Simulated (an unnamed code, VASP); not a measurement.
Two plane-wave programs on Na2CuBr2Cl2

Contents of INCAR:

```
ALGO = Normal ; EDIFF = 1E-7
ENCUT = 520 ; GGA = PE
ISIF = 2 ; ISMEAR = -1
LASPH = True ; LCHARG = False
LREAL = False ; LWAVE = False
NBANDS = 36 ; NELM = 100
PREC = Accurate ; SIGMA = 0.05
```

Contents of KPOINTS:

```
k-points
0
Gamma
  5 5 5
```

POSCAR

```
Na2CuBr2Cl2
1.0
    5.3156580000      0.0000000000      0.0000000000
    0.0000000000      5.3156580000      0.0000000000
    0.0000000000      0.0000000000      5.9918200000
Br Cu Cl Na
2 1 2 2
Direct
    0.5000000000      0.0000000000      0.0000000000
    0.0000000000      0.5000000000      0.0000000000
    0.5000000000      0.5000000000      0.0000000000
    0.5000000000      0.5000000000      0.5000000000
    0.0000000000      0.0000000000      0.5000000000
    0.5000000000      0.0000000000      0.5000000000
    0.0000000000      0.5000000000      0.5000000000
```

File input.yaml:

```yaml
crystal:
  lattice:
    - [5.315658, 0.0, 0.0]
    - [0.0, 5.315658, 0.0]
    - [0.0, 0.0, 5.99182]
  atoms:
    - { symbol: Br, position: [0.5, 0.0, 0.0] }
    - { symbol: Br, position: [0.0, 0.5, 0.0] }
    - { symbol: Cu, position: [0.5, 0.5, 0.0] }
    - { symbol: Cl, position: [0.5, 0.5, 0.5] }
    - { symbol: Cl, position: [0.0, 0.0, 0.5] }
    - { symbol: Na, position: [0.5, 0.0, 0.5] }
    - { symbol: Na, position: [0.0, 0.5, 0.5] }
hamiltonian:
  xc: pbe
  pseudopotentials: { kind: paw }
kpoints:
  mp_grid: { grid: [5, 5, 5] }
scf:
  occupations: { method: fermi_dirac, width: 0.05 }
output:
  forces: true
  stress: true
  eigenvalues: true
  write_density: true
  write_potential: true
  elf: true
  volumetric_format: npy
```

The cell comes from a database or a generator and needn't be the stable form of this composition.

Alike in both runs: task single point; functional PBE; k mesh 5 × 5 × 5; occupations fermi-dirac, width 0.05 eV; no spin polarisation.

|  | VASP | unnamed code |
| --- | --- | --- |
| version | VASP 6.6.1 | unnamed code |
| potentials or method | VASP PAW PBE potentials, release 64 (Br, Cu, Cl, Na_pv) | unnamed-code PAW |
| plane-wave cutoff (eV) | 520 | 420 |
| valence electrons in the cell | 53 | 65 |

|  | VASP | unnamed code | unnamed code less VASP |
| --- | --- | --- | --- |
| gap on the k mesh at the Fermi level (eV) | none | none | - |
| pressure (GPa) | -0.2 | -0.2 | -0.01 |
| largest component of the traceless stress (GPa) | 0.29 | 0.32 | +0.024 |

A gap of «none» marks a metal or a gap that the smearing closes. The functional is the same, so the differences come from potentials, cutoffs and numerics. The two sets of potentials don't hold the same shells in valence.

Caveats: an odd number of electrons without spin polarisation forces a metal; a magnetic or distorted state may lie lower; the run has no spin polarisation; semilocal functionals often make such compounds metallic where correlation or magnetic order opens a gap, which also shifts bond lengths.

Cost of the runs:

|  | VASP | unnamed code |
| --- | --- | --- |
| wall time | not given | 2.4 s |
| run on | 1 core | 4 threads |
| processor | Intel Xeon Platinum 8259CL (Skylake/Cascade Lake) | Arm Neoverse V2 |
| launch command | `mpirun -np 1 vasp_std > vasp.out` | `dft run input.yaml --threads 4 --pin off --max-ram 10240MiB --backend cpu --events-out ev --progress --plain --runs-dir out` |

Each run was timed once on a shared host, so it is rough. A run may also have computed things that aren't shown. The unnamed code was a development build.
